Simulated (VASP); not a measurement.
# HC32 (a cell with a defect) in VASP: further runs, part 2 of 2

VASP 6.6.1.

### 3 Single point, PBE, collinear spin

INCAR

```
PREC = Accurate ; ENCUT = 520
EDIFF = 1E-6 ; ISMEAR = 0
SIGMA = 0.01 ; LREAL = Auto
LASPH = T ; NELM = 200
ALGO = Normal ; ISIF = 2
LWAVE = F ; LCHARG = T
ISPIN = 2 ; MAGMOM = 0.01 0.01 0 0 0.01 0 0.12 0 -0.01 0 0 -0.01 0.01 0.01 0.01 -0.01 0.01 0.01 -0.01 0.01 0 -0.01 -0.01 0 0 0.01 0 0.12 0.01 0.01 0 0 0.02
LORBIT = 11 ; NUPDOWN = 1.0
GGA = PE ; LELF = T
LVHAR = T ; NBANDS = 90
GGA_COMPAT = F
```

KPOINTS

```
Automatic mesh
0
Gamma
  1 1 1
  0.25 0.25 0.25
```

POSCAR

```
HC32
1.0
   -3.5716218700      3.5716218700      3.5716218700
    3.5716218700     -3.5716218700      3.5716218700
    3.5716218700      3.5716218700     -3.5716218700
C H
32 1
Direct
    0.0000000000      0.0000000000      0.0000000000
    0.0000000000      0.2500000000      0.7500000000
    0.0000000000      0.5000000000      0.5000000000
    0.0000000000      0.7500000000      0.2500000000
    0.2500000000      0.0000000000      0.7500000000
    0.2500000000      0.2500000000      0.5000000000
    0.2051464300      0.4551464300      0.2051464300
    0.2500000000      0.7500000000      0.0000000000
    0.5000000000      0.0000000000      0.5000000000
    0.5000000000      0.2500000000      0.2500000000
    0.5000000000      0.5000000000      0.0000000000
    0.5000000000      0.7500000000      0.7500000000
    0.7500000000      0.0000000000      0.2500000000
    0.7500000000      0.2500000000      0.0000000000
    0.7500000000      0.5000000000      0.7500000000
    0.7500000000      0.7500000000      0.5000000000
    0.0000000000      0.0000000000      0.7500000000
    0.0000000000      0.2500000000      0.5000000000
    0.0000000000      0.5000000000      0.2500000000
    0.0000000000      0.7500000000      0.0000000000
    0.2500000000      0.0000000000      0.5000000000
    0.2500000000      0.2500000000      0.2500000000
    0.2500000000      0.5000000000      0.0000000000
    0.2500000000      0.7500000000      0.7500000000
    0.5000000000      0.0000000000      0.2500000000
    0.5000000000      0.2500000000      0.0000000000
    0.5000000000      0.5000000000      0.7500000000
    0.5448535700      0.7948535700      0.5448535700
    0.7500000000      0.0000000000      0.0000000000
    0.7500000000      0.2500000000      0.7500000000
    0.7500000000      0.5000000000      0.5000000000
    0.7500000000      0.7500000000      0.2500000000
    0.3922890000      0.5965570000      0.3861540000
```

Potentials or basis: VASP PAW PBE potentials, release 64 (C, H).

Started as:

```
$ cat potpaw_PBE.64/C/POTCAR potpaw_PBE.64/H/POTCAR > POTCAR
$ mpirun -np 1 vasp_std > vasp.out
```

Wall time 2.7 min (1 thread of Intel Xeon 8259CL, shared host); peak memory 0.39 GiB.

Results (log left out):

```yaml
Free_energy: -287.2615 eV
Pressure: 11.8 GPa
Largest_force: 2.902 eV/Å
Net_moment: 1.00 μB per cell
Site_moments: C +0.01, +0.00, +0.28, -0.01 (each value once); H +0.06 μB
Valence_electrons_inside_the_program's_atomic_spheres: C 2.58, 2.57, 2.76, 2.60, 2.61 (each value once); H 0.93
```

Forces in eV/Å, atoms in the order of the input:
```
C   -0.710  0.492 -0.711
C   -0.616 -0.622  0.425
C   -0.074  0.135  0.144
C   -0.068  0.153  0.158
C    0.253  0.122  0.127
C    0.185 -0.084  0.126
C   -1.495 -1.964 -1.527
C    0.164  0.153 -0.072
C    0.864  0.330  0.873
C    0.117 -0.081  0.180
C    0.140  0.136 -0.077
C    1.501  1.436  0.633
C    0.124  0.118  0.252
C    0.412 -0.606 -0.601
C    0.094  0.237  0.092
C    0.669  1.548  1.623
C   -0.479  0.684  0.690
C   -0.101 -0.111 -0.244
C   -0.427 -0.999 -1.024
C   -0.130 -0.254 -0.131
C   -0.152  0.063 -0.143
C   -1.809 -0.727 -1.827
C   -1.103 -1.094 -0.476
C   -0.153 -0.181  0.085
C   -0.140  0.064 -0.151
C   -0.242 -0.106 -0.096
C   -0.147 -0.120  0.079
C    1.792  1.461  1.716
C    0.676  0.669 -0.469
C    0.575 -0.387  0.574
C    0.078 -0.113 -0.154
C    0.087 -0.185 -0.151
H    0.114 -0.167  0.077
```

Stress tensor (GPa, compression positive):
```
11.86  8.14  8.24
 8.14 11.77  8.17
 8.24  8.17 11.89
```

Caveat: the k points lie up to 1.24 Å⁻¹ apart, too coarse for converged energies, forces and pressures; the total moment is fixed, so each spin has its own Fermi level and the state may be an excited one.

### 4 Single point, PBE0

POSCAR: that of step 3 with these lines changed.

```diff
@@ -2,5 +2,5 @@
 1.0
-   -3.5716218700      3.5716218700      3.5716218700
-    3.5716218700     -3.5716218700      3.5716218700
-    3.5716218700      3.5716218700     -3.5716218700
+   -3.5716218665      3.5716218665      3.5716218665
+    3.5716218665     -3.5716218665      3.5716218665
+    3.5716218665      3.5716218665     -3.5716218665
 C H
```

INCAR.step1

```
SYSTEM = HC32
PREC     = Accurate       ! precision mode
ENCUT    = 520            ! plane-wave cutoff, eV
EDIFF    = 1E-5           ! SCF threshold, eV
ISMEAR   = -1             ! smearing method
SIGMA    = 0.01           ! smearing width, eV
LREAL    = Auto         
LASPH    = .True.         ! aspherical terms in the spheres
NELM     = 120            ! most SCF steps
ALGO     = Normal         ! electronic algorithm
ISIF     = 2              ! what is computed and relaxed
LWAVE    = .True.         ! write WAVECAR
LCHARG   = .False.        ! write CHGCAR
GGA      = PE             ! functional
NELECT   = 130.0        
NBANDS   = 86             ! bands
GGA_COMPAT= .False.
```

INCAR.step2

```
SYSTEM = HC32
PREC     = Accurate       ! precision mode
ENCUT    = 520            ! plane-wave cutoff, eV
EDIFF    = 1E-6           ! SCF threshold, eV
ISMEAR   = -1             ! smearing method
SIGMA    = 0.01           ! smearing width, eV
LREAL    = Auto         
LASPH    = .True.         ! aspherical terms in the spheres
NELM     = 120            ! most SCF steps
ALGO     = Normal         ! electronic algorithm
ISIF     = 2              ! what is computed and relaxed
LWAVE    = .False.        ! write WAVECAR
LCHARG   = .False.        ! write CHGCAR
GGA      = PE             ! functional
LHFCALC  = .True.         ! exact exchange
AEXX     = 0.25           ! exact-exchange fraction
PRECFOCK = Fast         
ISTART   = 1            
NELECT   = 130.0        
NBANDS   = 86             ! bands
GGA_COMPAT= .False.
```

KPOINTS is that of step 3.

Started as:

```
$ cat potpaw_PBE.64/C/POTCAR potpaw_PBE.64/H/POTCAR > POTCAR
$ cp INCAR.step1 INCAR
$ mpirun -np 1 vasp_std > vasp.out
$ cp INCAR.step2 INCAR
$ mpirun -np 1 vasp_std > vasp.out
```

Wall time 5.2 min (1 thread of Intel Xeon 8259CL, shared host); peak memory 0.34 GiB.

It converged, with:

| Property | Result |
| --- | --- |
| Free energy | -339.4542 eV |
| Largest force | 6.281 eV/Å |

Forces in eV/Å, atoms in the order of the input:
```
C   -0.592  0.812 -0.594
C   -0.472 -0.485  0.686
C   -0.020  0.021  0.200
C   -0.018  0.207  0.046
C    0.429  0.323  0.323
C    0.098 -0.043  0.193
C   -3.658 -3.601 -3.619
C    0.055  0.209 -0.024
C    0.657  0.879  0.667
C    0.184 -0.038  0.092
C    0.198  0.025 -0.023
C    1.396  1.352  1.361
C    0.315  0.314  0.425
C    0.664 -0.465 -0.454
C    0.261  0.403  0.259
C    1.428  1.478  1.533
C   -0.780  0.555  0.569
C   -0.282 -0.287 -0.412
C   -1.026 -0.820 -0.859
C   -0.339 -0.434 -0.339
C   -0.203  0.008 -0.025
C   -1.753 -1.544 -1.767
C   -0.958 -0.931 -1.103
C   -0.215 -0.085  0.045
C   -0.021  0.009 -0.202
C   -0.408 -0.279 -0.273
C   -0.048 -0.184  0.029
C    3.551  3.747  3.547
C    0.552  0.536 -0.760
C    0.427 -0.624  0.425
C    0.029 -0.179 -0.058
C    0.049 -0.093 -0.214
H    0.498 -0.786  0.326
```

Levels at points of the mesh, in eV from the Fermi level:
| k point | band 63 | band 64 | band 65 | band 66 | band 67 | band 68 |
| --- | --- | --- | --- | --- | --- | --- |
| (0.25, 0.25, 0.25) | -5.74 | -5.32 | -0.33 | 4.03 | 4.09 | 4.10 |

Caveat: the k points lie up to 1.24 Å⁻¹ apart, too coarse for converged energies, forces and pressures; the cell carries a net charge on a neutralising background, which shifts energy and pressure; the cell is charged against a uniform background, so pressure and absolute levels hang on convention; the PAW data sets were made with another functional, which shifts forces and pressure a little.

### 5 Single point, PBE0

POSCAR is that of step 4.

INCAR.step1: that of step 4 with these lines changed.

```diff
@@ -13,5 +13,5 @@
 LCHARG   = .False.        ! write CHGCAR
+NBANDS   = 86             ! bands
 GGA      = PE             ! functional
-NELECT   = 130.0        
-NBANDS   = 86             ! bands
+NELECT   = 128.0        
 GGA_COMPAT= .False.
```

INCAR.step2: that of step 4 with these lines changed.

```diff
@@ -17,5 +17,5 @@
 PRECFOCK = Fast         
+NBANDS   = 86             ! bands
 ISTART   = 1            
-NELECT   = 130.0        
-NBANDS   = 86             ! bands
+NELECT   = 128.0        
 GGA_COMPAT= .False.
```

KPOINTS is that of step 4.

Started as:

```
$ cat potpaw_PBE.64/C/POTCAR potpaw_PBE.64/H/POTCAR > POTCAR
$ cp INCAR.step1 INCAR
$ mpirun -np 1 vasp_std > vasp.out
$ cp INCAR.step2 INCAR
$ mpirun -np 1 vasp_std > vasp.out
```

Run time: 5.2 min. Hardware: 1 thread of Intel Xeon 8259CL, shared host; peak memory 0.34 GiB.

The run converged. Its results:

```
Free energy   : -363.9941 eV
Largest force : 2.549 eV/Å
```

Forces on the atoms (eV/Å):
```
C   -0.779  0.057 -0.779
C   -0.710 -0.712  0.054
C   -0.105  0.299  0.095
C   -0.096  0.105  0.322
C    0.106  0.020  0.027
C    0.332 -0.105  0.067
C    0.504 -0.525  0.402
C    0.325  0.103 -0.098
C    0.980 -0.028  0.989
C    0.058 -0.103  0.327
C    0.089  0.298 -0.107
C    1.517  1.442  0.145
C    0.028  0.019  0.107
C    0.050 -0.699 -0.697
C    0.016  0.101  0.014
C    0.157  1.542  1.627
C   -0.064  0.763  0.762
C   -0.012 -0.026 -0.105
C   -0.035 -1.082 -1.107
C   -0.023 -0.101 -0.024
C   -0.108  0.095 -0.312
C   -1.789 -0.167 -1.808
C   -1.168 -1.161 -0.065
C   -0.098 -0.332  0.105
C   -0.308  0.097 -0.107
C   -0.104 -0.024 -0.011
C   -0.301 -0.063  0.105
C    0.225 -0.658  0.071
C    0.753  0.752 -0.065
C    0.673 -0.041  0.673
C    0.103 -0.055 -0.306
C    0.107 -0.335 -0.095
H   -0.322  0.524 -0.209
```

Levels at points of the mesh, in eV from the Fermi level:
| k point | band 60 | band 61 | band 62 | band 63 | band 64 | band 65 | band 66 | band 67 | band 68 | band 69 |
| --- | --- | --- | --- | --- | --- | --- | --- | --- | --- | --- |
| (0.25, 0.25, 0.25) | -0.41 | -0.40 | -0.31 | -0.29 | -0.28 | 5.14 | 9.20 | 9.37 | 9.38 | 9.72 |

Caveat: the k points lie up to 1.24 Å⁻¹ apart, too coarse for converged energies, forces and pressures; the cell carries a net charge on a neutralising background, which shifts energy and pressure; the cell is charged against a uniform background, so pressure and absolute levels hang on convention; the PAW data sets were made with another functional, which shifts forces and pressure a little.
